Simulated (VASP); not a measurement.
# RbBH4 in VASP: further runs, part 2 of 2

VASP 6.6.1. Earlier steps stand in the parts before.

### Step 4. Single point, r2SCAN+rVV10

Input file POSCAR:

```
RbBH4
1.0
    0.0000000000      3.4313260732      3.4313260732
    3.4313260732      0.0000000000      3.4313260732
    3.4313260732      3.4313260732      0.0000000000
Rb B H
1 1 4
Direct
    0.0000000000      0.0000000000      0.0000000000
    0.5000000000      0.5000000000      0.5000000000
    0.6030969708      0.6030969708      0.6030969708
    0.1907090875      0.6030969708      0.6030969708
    0.6030969708      0.6030969708      0.1907090875
    0.6030969708      0.1907090875      0.6030969708
```

Input file INCAR.step1:

```
PREC     = Accurate       # precision mode
ENCUT    = 550            # plane-wave cutoff, eV
ISMEAR   = -1             # smearing method
SIGMA    = 0.03           # smearing width, eV
LREAL    = False          # projectors in reciprocal space
LASPH    = True           # aspherical terms in the spheres
NELM     = 120            # most SCF steps
NBANDS   = 17             # bands
GGA      = PE             # functional
ALGO     = Normal         # electronic algorithm
EDIFF    = 1E-5           # SCF threshold, eV
LWAVE    = True           # write WAVECAR
LCHARG   = False          # write CHGCAR
GGA_COMPAT= False
```

Input file INCAR.step2:

```
PREC     = Accurate       # precision mode
ENCUT    = 550            # plane-wave cutoff, eV
EDIFF    = 1E-6           # SCF threshold, eV
ISMEAR   = -1             # smearing method
SIGMA    = 0.03           # smearing width, eV
LREAL    = False          # projectors in reciprocal space
LASPH    = True           # aspherical terms in the spheres
NELM     = 120            # most SCF steps
ALGO     = Normal         # electronic algorithm
ISIF     = 2              # what is computed and relaxed
LWAVE    = False          # write WAVECAR
LCHARG   = True           # write CHGCAR
METAGGA  = R2SCAN         # meta-GGA
LMIXTAU  = True         
LUSE_VDW = True         
IVDW_NL  = 2            
BPARAM   = 11.95        
CPARAM   = 0.0093       
LELF     = True           # ELF
LVHAR    = True         
NBANDS   = 17             # bands
ISTART   = 1            
GGA_COMPAT= False
```

Input file KPOINTS:

```
regular mesh
0
Gamma
  6 6 6
```

Run with:

```console
cat potpaw_PBE.64/Rb_sv/POTCAR potpaw_PBE.64/B/POTCAR potpaw_PBE.64/H/POTCAR > POTCAR
cp INCAR.step1 INCAR
mpirun -np 1 vasp_std > vasp.out
cp INCAR.step2 INCAR
mpirun -np 1 vasp_std > vasp.out
```

Run time: 4.3 min. Hardware: 1 thread of Intel Xeon 8481C, shared host; peak memory 0.5 GiB.

It converged, with:

```
Free energy            : -37.3181 eV
Pressure               : 0.0 GPa
Largest force          : 0.018 eV/Å
Band gap on the k mesh : 6.33 eV (least direct gap 6.43 eV)
```

Forces on the atoms (eV/Å):
```
Rb   0.000  0.000  0.000
B    0.000  0.000  0.000
H    0.010  0.010  0.010
H    0.010 -0.010 -0.010
H   -0.010 -0.010  0.010
H   -0.010  0.010 -0.010
```

Levels at points of the mesh, in eV from the valence-band top:
```
           k point  band 6  band 7  band 8  band 9  band 10  band 11
(0.00, 0.00, 0.00)    0.00    0.00    0.00    6.88     8.17     8.17
(0.50, 0.00, 0.00)   -1.12   -0.26   -0.26    7.64     9.09    10.42
(0.50, 0.50, 0.00)   -0.77   -0.11   -0.11    6.33     9.26    10.45
```

Caveat: the PAW data sets were made with another functional, which shifts forces and pressure a little. A k mesh can miss the band edges.

### Step 5. Single point, PBEsol

This run uses another cell than the first one, of 13.42 Å³/atom.

Input file INCAR:

```
  PREC = Accurate
  ENCUT = 500
  EDIFF = 1E-6
  ISMEAR = -1
  SIGMA = 0.05
  LREAL = False
  LASPH = True
  NELM = 120
  ALGO = Normal
  ISIF = 2
  LWAVE = False
  LCHARG = False
  GGA = PS
  NBANDS = 17
  GGA_COMPAT = False
```

Input file KPOINTS:

```
regular mesh
0
Gamma
  4 4 4
```

Input file POSCAR:

```
RbBH4
1.0
   -0.0046245605      3.4279136155      3.4271465944
    3.4220353301     -0.0036643829      3.4262840611
    3.4224735510      3.4274973831     -0.0041565906
Rb B H
1 1 4
Direct
   -0.0166285184     -0.0098164139     -0.0006241844
    0.4833369622      0.4901932858      0.4993595658
    0.5871341761      0.5945130428      0.6034865778
    0.1716363689      0.5942119792      0.6029934997
    0.5874661854      0.5936069239      0.1876101919
    0.5870582659      0.1783906542      0.6032945009
```

Potentials or basis: VASP PAW PBE potentials, release 64 (Rb_sv, B, H).

Run with:

```console
cat potpaw_PBE.64/Rb_sv/POTCAR potpaw_PBE.64/B/POTCAR potpaw_PBE.64/H/POTCAR > POTCAR
mpirun -np 1 vasp_std > vasp.out
```

OUTCAR:

```text
PREC = Accurate
   ENCUT = 500
   EDIFF = 1E-6
   ISMEAR = -1
   LREAL = False
   LASPH = True
   NELM = 120
   ISIF = 2
   GGA = PS

 ion  position               nearest neighbor table
   1  0.983  0.990  0.999-   5 2.89   4 2.89   3 2.89   6 2.89   4 2.90   5 2.90   6 2.90   6 2.90
                             4 2.90   3 2.90   5 2.90   3 2.90   2 3.42   2 3.42   2 3.43   2 3.43
   2  0.483  0.490  0.499-   3 1.23   6 1.23   5 1.23   4 1.23   1 3.42   1 3.42   1 3.43   1 3.43
                             1 3.43   1 3.43
   3  0.587  0.595  0.603-   2 1.23   1 2.89   1 2.90   1 2.90
   4  0.172  0.594  0.603-   2 1.23   1 2.89   1 2.90   1 2.90
   5  0.587  0.594  0.188-   2 1.23   1 2.89   1 2.90   1 2.90
   6  0.587  0.178  0.603-   2 1.23   1 2.89   1 2.90   1 2.90

  LATTYP: Found a triclinic cell.
 ALAT       =     8.3996421673
 B/A-ratio  =     0.5776300406
 C/A-ratio  =     0.8154081281
 COS(alpha) =     0.0001871128
 COS(beta)  =     0.4073198357
 COS(gamma) =     0.8665839316

  Lattice vectors:

 A1 = (  -3.4229117719,  -6.8586591491,   3.4345972423)
 A2 = (  -0.0004382209,  -3.4311617660,   3.4304406517)
 A3 = (  -6.8491334416,   0.0040806153,   0.0050191239)
[... 187 lines left out ...]
 Fermi energy:        -2.2327391776

 k-point     1 :       0.0000    0.0000    0.0000
  band No.  band energies     occupation
      1     -26.9175      2.00000
      2     -11.0055      2.00000
      3     -11.0054      2.00000
      4     -11.0053      2.00000
      5      -9.0763      2.00000
      6      -3.3384      2.00000
[... 457 lines left out ...]
      4     -11.0548      2.00000
      5      -8.4497      2.00000
      6      -4.2485      2.00000
[... 9 lines left out ...]
     16       8.0839      0.00000
     17       9.6264      0.00000

 [... further k-points ...]

------------------------ aborting loop because EDIFF is reached ----------------------------------------

  FORCE on cell =-STRESS in cart. coord.  units (eV):
  Direction    XX          YY          ZZ          XY          YZ          ZX
  --------------------------------------------------------------------------------------
  -------------------------------------------------------------------------------------
  Total       -0.0187722     -0.0398763     -0.0367910      0.0031987      0.0022085      0.0040985
  in kB       -0.3734338     -0.7932565     -0.7318810      0.0636320      0.0439329      0.0815301
  external PRESSURE =      -0.6328571 kB  Pullay stress =       0.0000000 kB

 VOLUME and BASIS-vectors are now :
 -----------------------------------------------------------------------------
  energy-cutoff  :      500.00
  volume of cell :       80.54
      direct lattice vectors                 reciprocal lattice vectors
    -0.004624561  3.427913616  3.427146594    -0.145810189  0.145773265  0.145785282
     3.422035330 -0.003664383  3.426284061     0.146023995 -0.145633071  0.145862708
     3.422473551  3.427497383 -0.004156591     0.145984012  0.145811398 -0.145647042

 POSITION                                       TOTAL-FORCE (eV/Angst)
 -----------------------------------------------------------------------------------
      6.80423      6.79264      6.75865         0.000022     -0.000055      0.000001
      3.38427      3.36659      3.33393        -0.000102      0.000084     -0.000112
      4.09715      4.07892      4.04666         0.009652      0.010093      0.009940
      4.09635      2.65294      2.62166         0.009922     -0.009708     -0.010061
      2.67072      2.65464      4.04642        -0.009368     -0.010537      0.010216
      2.67250      4.07952      2.62064        -0.010126      0.010123     -0.009984
 -----------------------------------------------------------------------------------
    total drift:                                0.000094     -0.000090      0.000039

  FREE ENERGIE OF THE ION-ELECTRON SYSTEM (eV)
  ---------------------------------------------------
  free  energy   TOTEN  =       -23.4817286127 eV

  energy  without entropy=      -23.4817286126  energy(sigma->0) =      -23.48172861
```

stdout:

```text
POSCAR found type information on POSCAR RbB H
 POSCAR found :  3 types and       6 ions
 scaLAPACK will be used
 -----------------------------------------------------------------------------
|                                                                             |
|                                                                             |
|     You enforced a specific xc type in the INCAR file but a different       |
|     I HOPE YOU KNOW WHAT YOU ARE DOING!                                     |
|                                                                             |
 -----------------------------------------------------------------------------

 LDA part: xc-table for (Slater+PW92), standard interpolation
 POSCAR, INCAR and KPOINTS ok, starting setup
 FFT: planning ... GRIDC
 FFT: planning ... GRID_SOFT
 FFT: planning ... GRID
 WAVECAR not read
 entering main loop
```

Wall time 27 s (1 thread of Intel Xeon 8481C, shared host); peak memory 0.22 GiB.

Results:

```
Free energy            : -23.4817 eV
Pressure               : -0.1 GPa
Largest force          : 0.017 eV/Å
Band gap on the k mesh : 5.83 eV (least direct gap 5.94 eV)
```

Forces in eV/Å, atoms in the order of the input:
```
Rb   0.000  0.000  0.000
B    0.000  0.000  0.000
H    0.010  0.010  0.010
H    0.010 -0.010 -0.010
H   -0.009 -0.011  0.010
H   -0.010  0.010 -0.010
```

Caveat: the PAW data sets were made with another functional, which shifts forces and pressure a little. A k mesh can miss the band edges.

### Step 6. Overview

```tsv
level	cell	k mesh	cutoff (eV)	smearing	gap on the mesh (eV)	pressure (GPa)	largest force (eV/Å)
r2SCAN+rVV10	a = 4.853 Å, angles 60.0°, 6 atoms, atomic positions A	8 × 8 × 8	550	fermi-dirac 0.03 eV	6.33	0.0	0.02
PBEsol	a = 4.847 Å, angles 60.0°, 6 atoms, atomic positions B	6 × 6 × 6	500	fermi-dirac 0.03 eV	5.84	0.0	0.02
r2SCAN+rVV10	a = 4.853 Å, angles 60.0°, 6 atoms, atomic positions A	6 × 6 × 6	550	fermi-dirac 0.03 eV	6.33	0.0	0.02
PBEsol	a = 4.847, b = 4.842, c = 4.844 Å, angles 60.1, 60.1, 60.1°, 6 atoms, atomic positions C	4 × 4 × 4	500	fermi-dirac 0.05 eV	5.83	-0.1	0.02
```

Alike in all rows: task single point; potentials or basis VASP PAW PBE potentials, release 64 (Rb_sv, B, H); no spin polarisation.

Caveats: the PAW data sets were made with another functional, which shifts forces and pressure a little.

Absolute energies hang on the potentials; compare differences alone.
